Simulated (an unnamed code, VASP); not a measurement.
# TaC in two plane-wave programs, part 2 of 2

Aim: how closely do two programs agree when they are given the same cell, functional and k mesh? The cell is taken from a series of runs on this material, whose earlier steps may have relaxed, scaled, displaced or heated it; both programs get it as it stands.

VASP 6.6.1 and the unnamed code.

So far: The starting structure; the unnamed code: zone-centre phonons, PBEsol.

## (3) VASP: zone-centre phonons, PBEsol

Level of this step: PBEsol; plane waves and PAW (C, Ta_pv) (VASP).

The same cell, functional, mesh and smearing now go to VASP, with its own data sets.

Lines of VASP's logs that name or quote its potential files are left out.

INCAR

```
SYSTEM = TaC
PREC = Accurate
ENCUT = 600
EDIFF = 1E-08
NELM = 120
ISMEAR = 1
SIGMA = 0.2
LREAL = .FALSE.
ALGO = Normal
GGA = PS
NBANDS = 13
LASPH = .TRUE.
LORBIT = 11
LWAVE = .FALSE.
LCHARG = .FALSE.
ISIF = 2
IBRION = 8
GGA_COMPAT = .FALSE.
KPAR = 2
```

POSCAR

```
TaC
1.0
   -0.0313349169      2.2067011029      2.2230898458
    2.2067011029     -0.0313349169      2.2230898458
    2.1753661860      2.1753661860      0.0000000000
C Ta
1 1
Direct
    0.5000000000      0.5000000000      0.5000000000
    0.0000000000      0.0000000000      0.0000000000
```

KPOINTS

```
Automatic mesh
0
Gamma
16 16 16
0 0 0
```

PAW data sets: C and Ta_pv (PBE family, release 64).

The run is started by

```
$ mpirun -np 2 vasp_std
```

Numbers of over 12 decimals in the logs are rounded to 6 here.

Output:

```text
[banner, memory and clock lines left out]
running    2 mpi-ranks, on    1 nodes
 distrk:  each k-point on    1 cores,    2 groups
 distr:  one band on    1 cores,    1 groups

 POSCAR found type information on POSCAR C Ta
 POSCAR found :  2 types and       2 ions
|                                                                             |
|               ----> ADVICE to this user running VASP <----                  |
|                                                                             |
|     You enforced a specific xc type in the INCAR file but a different       |
|     [... a line on the potential file left out ...]
|     I HOPE YOU KNOW WHAT YOU ARE DOING!                                     |
|                                                                             |

 LDA part: xc-table for (Slater+PW92), standard interpolation
 POSCAR, INCAR and KPOINTS ok, starting setup
 FFT: planning ... GRIDC
 FFT: planning ... GRID_SOFT
 FFT: planning ... GRID
 WAVECAR not read
 entering main loop
       N       E                     dE             d eps       ncg     rms          rms(c)
DAV:   1     0.870335888256E+02    0.87034E+02   -0.86649E+03 16154   0.126E+03
DAV:   2    -0.237109258963E+02   -0.11074E+03   -0.10583E+03 19585   0.319E+02
DAV:   3    -0.267351380364E+02   -0.30242E+01   -0.29926E+01 19782   0.468E+01
DAV:   4    -0.267567240048E+02   -0.21586E-01   -0.21563E-01 17924   0.422E+00
DAV:   5    -0.267568588029E+02   -0.13480E-03   -0.13479E-03 19761   0.314E-01    0.258E+01
DAV:   6    -0.235804920050E+02    0.31764E+01   -0.82401E+00 18812   0.261E+01    0.977E+00
DAV:   7    -0.235434453117E+02    0.37047E-01   -0.41110E-01 18761   0.498E+00    0.619E+00
DAV:   8    -0.235150386183E+02    0.28407E-01   -0.10123E-01 19256   0.237E+00    0.110E+00
DAV:   9    -0.235099959929E+02    0.50426E-02   -0.13925E-02 18891   0.750E-01    0.117E-01
DAV:  10    -0.235099601621E+02    0.35831E-04   -0.74389E-04 19947   0.331E-01    0.421E-02
DAV:  11    -0.235099248851E+02    0.35277E-04   -0.63376E-05 19337   0.799E-02    0.921E-03
DAV:  12    -0.235099246813E+02    0.20381E-06   -0.89347E-06 19436   0.261E-02    0.357E-03
DAV:  13    -0.235099242805E+02    0.40077E-06   -0.29857E-07 19768   0.491E-03    0.302E-03
DAV:  14    -0.235099242632E+02    0.17324E-07   -0.70168E-08 19441   0.208E-03    0.267E-04
DAV:  15    -0.235099242688E+02   -0.56439E-08   -0.22567E-09  8718   0.439E-04
   1 F= -.23509924E+02 E0= -.23510767E+02  d E =0.252921E-02
 Linear response reoptimize wavefunctions to high precision
DAV:   1    -0.235099242694E+02   -0.61073E-09   -0.29590E-10 10428   0.162E-04
DAV:   2    -0.235099242694E+02   -0.22737E-11   -0.28765E-11  8278   0.464E-05
 Linear response DOF=           4
 Linear response progress:
  Degree of freedom:   1/  4
       N       E                     dE             d eps       ncg     rms          rms(c)
RMM:   1    -0.124703722797E+00   -0.12470E+00    0.30991E-02 63395   0.216E+00
RMM:   2    -0.120107850690E+00    0.45959E-02   -0.34570E-03 49456   0.408E-01    0.152E-01
RMM:   3    -0.120432562611E+00   -0.32471E-03   -0.84873E-04 43839   0.183E-01    0.716E-02
RMM:   4    -0.121302660252E+00   -0.87010E-03   -0.44976E-04 46471   0.128E-01    0.170E-02
RMM:   5    -0.121340229356E+00   -0.37569E-04   -0.18464E-05 51302   0.333E-02    0.332E-03
RMM:   6    -0.121351868759E+00   -0.11639E-04   -0.14366E-06 51485   0.770E-03    0.127E-03
RMM:   7    -0.121343337310E+00    0.85314E-05   -0.17718E-07 52859   0.241E-03    0.228E-04
RMM:   8    -0.121345580768E+00   -0.22435E-05   -0.42635E-08 53953   0.769E-04    0.119E-04
RMM:   9    -0.121344452205E+00    0.11286E-05    0.15314E-09 53011   0.286E-04    0.142E-05
RMM:  10    -0.121344387805E+00    0.64400E-07   -0.70005E-09 59504   0.914E-05    0.786E-06
RMM:  11    -0.121344444348E+00   -0.56542E-07   -0.49240E-09 56295   0.279E-05    0.174E-06
RMM:  12    -0.121344468121E+00   -0.23773E-07    0.69115E-10 53964   0.108E-05    0.847E-07
RMM:  13    -0.121344463369E+00    0.47518E-08   -0.62089E-10 40449   0.402E-06    0.362E-07
 first order change of Fermi-energy  -0.18236E-04
 force on displaced ion       1 direction 1 : -14.215  -0.159   0.000
 Linear response progress:
  Degree of freedom:   2/  4
       N       E                     dE             d eps       ncg     rms          rms(c)
RMM:   1    -0.123546049788E+00   -0.12355E+00    0.37532E-02 35636   0.212E+00
RMM:   2    -0.119667576827E+00    0.38785E-02   -0.33423E-03 27864   0.400E-01    0.149E-01
RMM:   3    -0.119991893562E+00   -0.32432E-03   -0.82049E-04 24583   0.179E-01    0.704E-02
RMM:   4    -0.120850292440E+00   -0.85840E-03   -0.43765E-04 25856   0.126E-01    0.167E-02
RMM:   5    -0.120883342423E+00   -0.33050E-04   -0.17271E-05 28808   0.322E-02    0.320E-03
RMM:   6    -0.120892240986E+00   -0.88986E-05   -0.12773E-06 28769   0.734E-03    0.119E-03
RMM:   7    -0.120884290076E+00    0.79509E-05   -0.16068E-07 29610   0.228E-03    0.216E-04
RMM:   8    -0.120886521660E+00   -0.22316E-05   -0.30150E-08 29782   0.730E-04    0.113E-04
RMM:   9    -0.120885192506E+00    0.13292E-05   -0.12756E-08 28904   0.289E-04    0.149E-05
RMM:  10    -0.120885158344E+00    0.34162E-07    0.44547E-09 33004   0.864E-05    0.847E-06
RMM:  11    -0.120885241007E+00   -0.82662E-07   -0.70196E-09 30257   0.289E-05    0.162E-06
RMM:  12    -0.120885259393E+00   -0.18387E-07    0.24283E-09 30735   0.102E-05    0.902E-07
RMM:  13    -0.120885258842E+00    0.55181E-09   -0.17572E-09 21319   0.351E-06    0.597E-07
 first order change of Fermi-energy   0.36992E-04
 force on displaced ion       1 direction 3 :   0.000   0.000 -12.878
 Linear response progress:
  Degree of freedom:   3/  4
       N       E                     dE             d eps       ncg     rms          rms(c)
RMM:   1    -0.140523415320E+00   -0.14052E+00    0.10924E+01 29245   0.266E+01
RMM:   2    -0.169839425499E+00   -0.29316E-01   -0.27520E-02 44255   0.160E+00    0.122E-01
RMM:   3    -0.168849496259E+00    0.98993E-03   -0.19895E-03 53402   0.341E-01    0.603E-02
RMM:   4    -0.168059002763E+00    0.79049E-03   -0.27567E-04 57204   0.129E-01    0.205E-02
RMM:   5    -0.167815122803E+00    0.24388E-03   -0.25055E-05 58128   0.297E-02    0.482E-03
RMM:   6    -0.167798182544E+00    0.16940E-04   -0.43035E-06 55978   0.102E-02    0.100E-03
RMM:   7    -0.167794818961E+00    0.33636E-05   -0.21411E-06 59523   0.342E-03    0.358E-04
RMM:   8    -0.167795633419E+00   -0.81446E-06   -0.96302E-07 58755   0.143E-03    0.111E-04
RMM:   9    -0.167796850660E+00   -0.12172E-05   -0.58461E-07 56395   0.679E-04    0.421E-05
RMM:  10    -0.167797283203E+00   -0.43254E-06   -0.27291E-07 57265   0.373E-04    0.161E-05
RMM:  11    -0.167797458296E+00   -0.17509E-06   -0.15071E-07 62119   0.198E-04    0.310E-06
RMM:  12    -0.167797459646E+00   -0.13503E-08   -0.70302E-08 58713   0.109E-04    0.240E-06
 first order change of Fermi-energy   0.36556E-03
 force on displaced ion       2 direction 1 : -14.216  -0.160   0.000
 Linear response progress:
  Degree of freedom:   4/  4
       N       E                     dE             d eps       ncg     rms          rms(c)
RMM:   1    -0.142002829685E+00   -0.14200E+00    0.10816E+01 16712   0.264E+01
RMM:   2    -0.170850736086E+00   -0.28848E-01   -0.27440E-02 24856   0.160E+00    0.117E-01
RMM:   3    -0.169900226432E+00    0.95051E-03   -0.19339E-03 30021   0.336E-01    0.579E-02
RMM:   4    -0.169135751556E+00    0.76447E-03   -0.25065E-04 31849   0.124E-01    0.202E-02
RMM:   5    -0.168884461295E+00    0.25129E-03   -0.23187E-05 32372   0.286E-02    0.464E-03
RMM:   6    -0.168871632742E+00    0.12829E-04   -0.41162E-06 31017   0.101E-02    0.958E-04
RMM:   7    -0.168868798839E+00    0.28339E-05   -0.10958E-06 33186   0.334E-03    0.343E-04
RMM:   8    -0.168869622939E+00   -0.82410E-06   -0.13862E-06 32483   0.139E-03    0.104E-04
RMM:   9    -0.168870773299E+00   -0.11504E-05   -0.51412E-07 31353   0.667E-04    0.345E-05
RMM:  10    -0.168871142495E+00   -0.36920E-06   -0.37234E-07 32641   0.346E-04    0.122E-05
RMM:  11    -0.168871233633E+00   -0.91138E-07   -0.14117E-07 35134   0.179E-04    0.252E-06
RMM:  12    -0.168871288887E+00   -0.55253E-07   -0.93362E-08 32827   0.103E-04    0.154E-06
RMM:  13    -0.168871396132E+00   -0.10725E-06   -0.48241E-08 30256   0.712E-05    0.527E-06
RMM:  14    -0.168871308662E+00    0.87470E-07   -0.28096E-08 29317   0.467E-05    0.185E-06
RMM:  15    -0.168871338527E+00   -0.29865E-07   -0.14116E-08 26363   0.254E-05    0.490E-07
RMM:  16    -0.168871338524E+00    0.35523E-11   -0.10827E-08 16849   0.145E-05    0.729E-07
 first order change of Fermi-energy   0.21713E-03
 force on displaced ion       2 direction 3 :   0.000   0.000 -12.878
 Linear response finished
```

OUTCAR, selected parts (step 3):

```text
ion  position               nearest neighbor table
   1  0.500  0.500  0.500-   2 2.21   2 2.21   2 2.21   2 2.21   2 2.22   2 2.22
   2  0.000  0.000  0.000-   1 2.21   1 2.21   1 2.21   1 2.21   1 2.22   1 2.22

  LATTYP: Found a body centered orthorhombic cell.
 ALAT       =     3.0764323634
 B/A-ratio  =     1.0288088664
 C/A-ratio  =     1.4452388892

 Subroutine GETGRP returns: Found  8 space group operations
 (whereof  8 operations were pure point group operations)

The static configuration has the point symmetry D_2h.

 Found    621 irreducible k-points:

   k-points           NKPTS =    621   k-points in BZ     NKDIM =    621   number of bands    NBANDS=     13

   dimension x,y,z NGX =    28 NGY =   28 NGZ =   28
   dimension x,y,z NGXF=    56 NGYF=   56 NGZF=   56

   ENCUT  =  600.0 eV  44.10 Ry    6.64 a.u.   6.26  6.26  6.14*2*pi/ulx,y,z

   NELECT =      15.0000    total number of electrons

 k-points in reciprocal lattice and weights: Automatic mesh
   0.00000000  0.00000000  0.00000000       0.000
   0.06250000 -0.00000000  0.00000000       0.001
   0.12500000 -0.00000000  0.00000000       0.001
   0.18750000  0.00000000  0.00000000       0.001
   0.25000000 -0.00000000  0.00000000       0.001
   0.31250000  0.00000000  0.00000000       0.001
   0.37500000  0.00000000  0.00000000       0.001
   0.43750000  0.00000000  0.00000000       0.001
   0.50000000 -0.00000000  0.00000000       0.000
[...]
0.25000000  0.25000000  0.50000000       0.000
  -0.25000000  0.25000000  0.50000000       0.000

 average (electrostatic) potential at core
       1 -46.6988       2 -34.7285

  Total        0.8794375      0.8794375      0.1083798      0.7663709      0.0000000      0.0000000
  in kB       65.0922221     65.0922221      8.0218091     56.7235158      0.0000000      0.0000000
  external PRESSURE =      46.0687511 kB  Pullay stress =       0.0000000 kB

  energy-cutoff  :      600.00
  volume of cell :       21.65
      direct lattice vectors                 reciprocal lattice vectors
    -0.031334917  2.206701103  2.223089846    -0.223410167  0.223410167  0.224912187
     2.206701103 -0.031334917  2.223089846     0.223410167 -0.223410167  0.224912187
     2.175366186  2.175366186  0.000000000     0.229846360  0.229846360 -0.224912187

 POSITION                                       TOTAL-FORCE (eV/Angst)
 -----------------------------------------------------------------------------------
      2.17537      2.17537      2.22309         0.000000     -0.000000      0.000000
      0.00000      0.00000      0.00000        -0.000000      0.000000     -0.000000
 -----------------------------------------------------------------------------------
    total drift:                                0.000000      0.000000      0.000000

 Eigenvectors and eigenvalues of the dynamical matrix
 ----------------------------------------------------

   1 f  =   17.661080 THz   110.967837 2PiTHz  589.110212 cm-1    73.040324 meV
             X         Y         Z           dx          dy          dz
      2.175366  2.175366  2.223090     0.684745    0.684745    0.000000
      0.000000  0.000000  0.000000    -0.176420   -0.176420    0.000000

   2 f  =   17.464020 THz   109.729677 2PiTHz  582.537017 cm-1    72.225353 meV
             X         Y         Z           dx          dy          dz
      2.175366  2.175366  2.223090    -0.684745    0.684745   -0.000000
      0.000000  0.000000  0.000000     0.176419   -0.176419    0.000000

   3 f  =   16.716240 THz   105.031233 2PiTHz  557.593743 cm-1    69.132782 meV
             X         Y         Z           dx          dy          dz
      2.175366  2.175366  2.223090    -0.000000   -0.000000    0.968376
      0.000000  0.000000  0.000000     0.000000    0.000000   -0.249496

   4 f/i=    0.000045 THz     0.000283 2PiTHz    0.001503 cm-1     0.000186 meV
             X         Y         Z           dx          dy          dz
      2.175366  2.175366  2.223090     0.176430   -0.176409    0.000000
      0.000000  0.000000  0.000000     0.684787   -0.684704    0.000000

   5 f/i=    0.000057 THz     0.000359 2PiTHz    0.001905 cm-1     0.000236 meV
             X         Y         Z           dx          dy          dz
      2.175366  2.175366  2.223090     0.176409    0.176431   -0.000000
      0.000000  0.000000  0.000000     0.684704    0.684786    0.000000

   6 f/i=    0.000065 THz     0.000407 2PiTHz    0.002163 cm-1     0.000268 meV
             X         Y         Z           dx          dy          dz
      2.175366  2.175366  2.223090     0.000000    0.000000   -0.249496
      0.000000  0.000000  0.000000    -0.000000    0.000000   -0.968376

 ELASTIC MODULI CONTR FROM IONIC RELAXATION (kBar)
 Direction    XX          YY          ZZ          XY          YZ          ZX
 --------------------------------------------------------------------------------
 XX           0.0000      0.0000      0.0000      0.0000      0.0000      0.0000
 YY           0.0000      0.0000      0.0000      0.0000      0.0000      0.0000
 ZZ           0.0000      0.0000      0.0000      0.0000      0.0000      0.0000
 XY           0.0000      0.0000      0.0000      0.0000      0.0000      0.0000
 YZ           0.0000      0.0000      0.0000      0.0000      0.0000      0.0000
 ZX           0.0000      0.0000      0.0000      0.0000      0.0000      0.0000
 --------------------------------------------------------------------------------
```

## (4) Side by side

Known differences besides the potentials themselves: the data sets hold 17 valence electrons in the unnamed code (on its PAW soft_1 files) and 15 in VASP; the cutoff is 420 eV in the unnamed code and 600 eV in VASP; the unnamed code makes its cores anew for this functional, VASP keeps those of its PBE data sets. Total energies have different zeros and are not compared.

Compared:

```tsv
quantity	unnamed code	VASP	difference
optical mode 1 (cm⁻¹)	556.6	557.6	-0.19 %
optical mode 2 (cm⁻¹)	581.4	582.5	-0.20 %
optical mode 3 (cm⁻¹)	588.2	589.1	-0.16 %
```

Modes are paired by rising frequency, not by their patterns, so a pair may set unlike modes beside each other; they are those without the splitting of longitudinal modes.

## (5) Outcome

| Property | Result |
| --- | --- |
| r.m.s. difference of the optical zone-centre modes, each program's sorted by frequency (zone-centre phonons, PBEsol) | 1.1 cm⁻¹ |

**Reading.** The r.m.s. difference of the optical zone-centre modes, each program's sorted by frequency is 1.1 cm⁻¹ (zone-centre phonons, PBEsol). The data sets hold unlike numbers of valence electrons (17 in the unnamed code and 15 in VASP), so part of the differences may come from the potentials. Such differences can come from data sets, numerical settings and the points named under the comparisons, not from the functional's error against experiment.

[Lines on the potential files, build, host, timing and source positions are cut from VASP's logs without a mark.]

[Logs are printed without paths, hosts, clocks, repeated set-up lines and the standing remarks that a program may print on its own settings, such as how far it seeks lower states.]

[Hosts, paths, dates, database ids (printed as entryN), source tags and the programs' standing remarks are cut or masked in the printed files.]

[VASP runs that did not converge can be left out without a line of their own.]
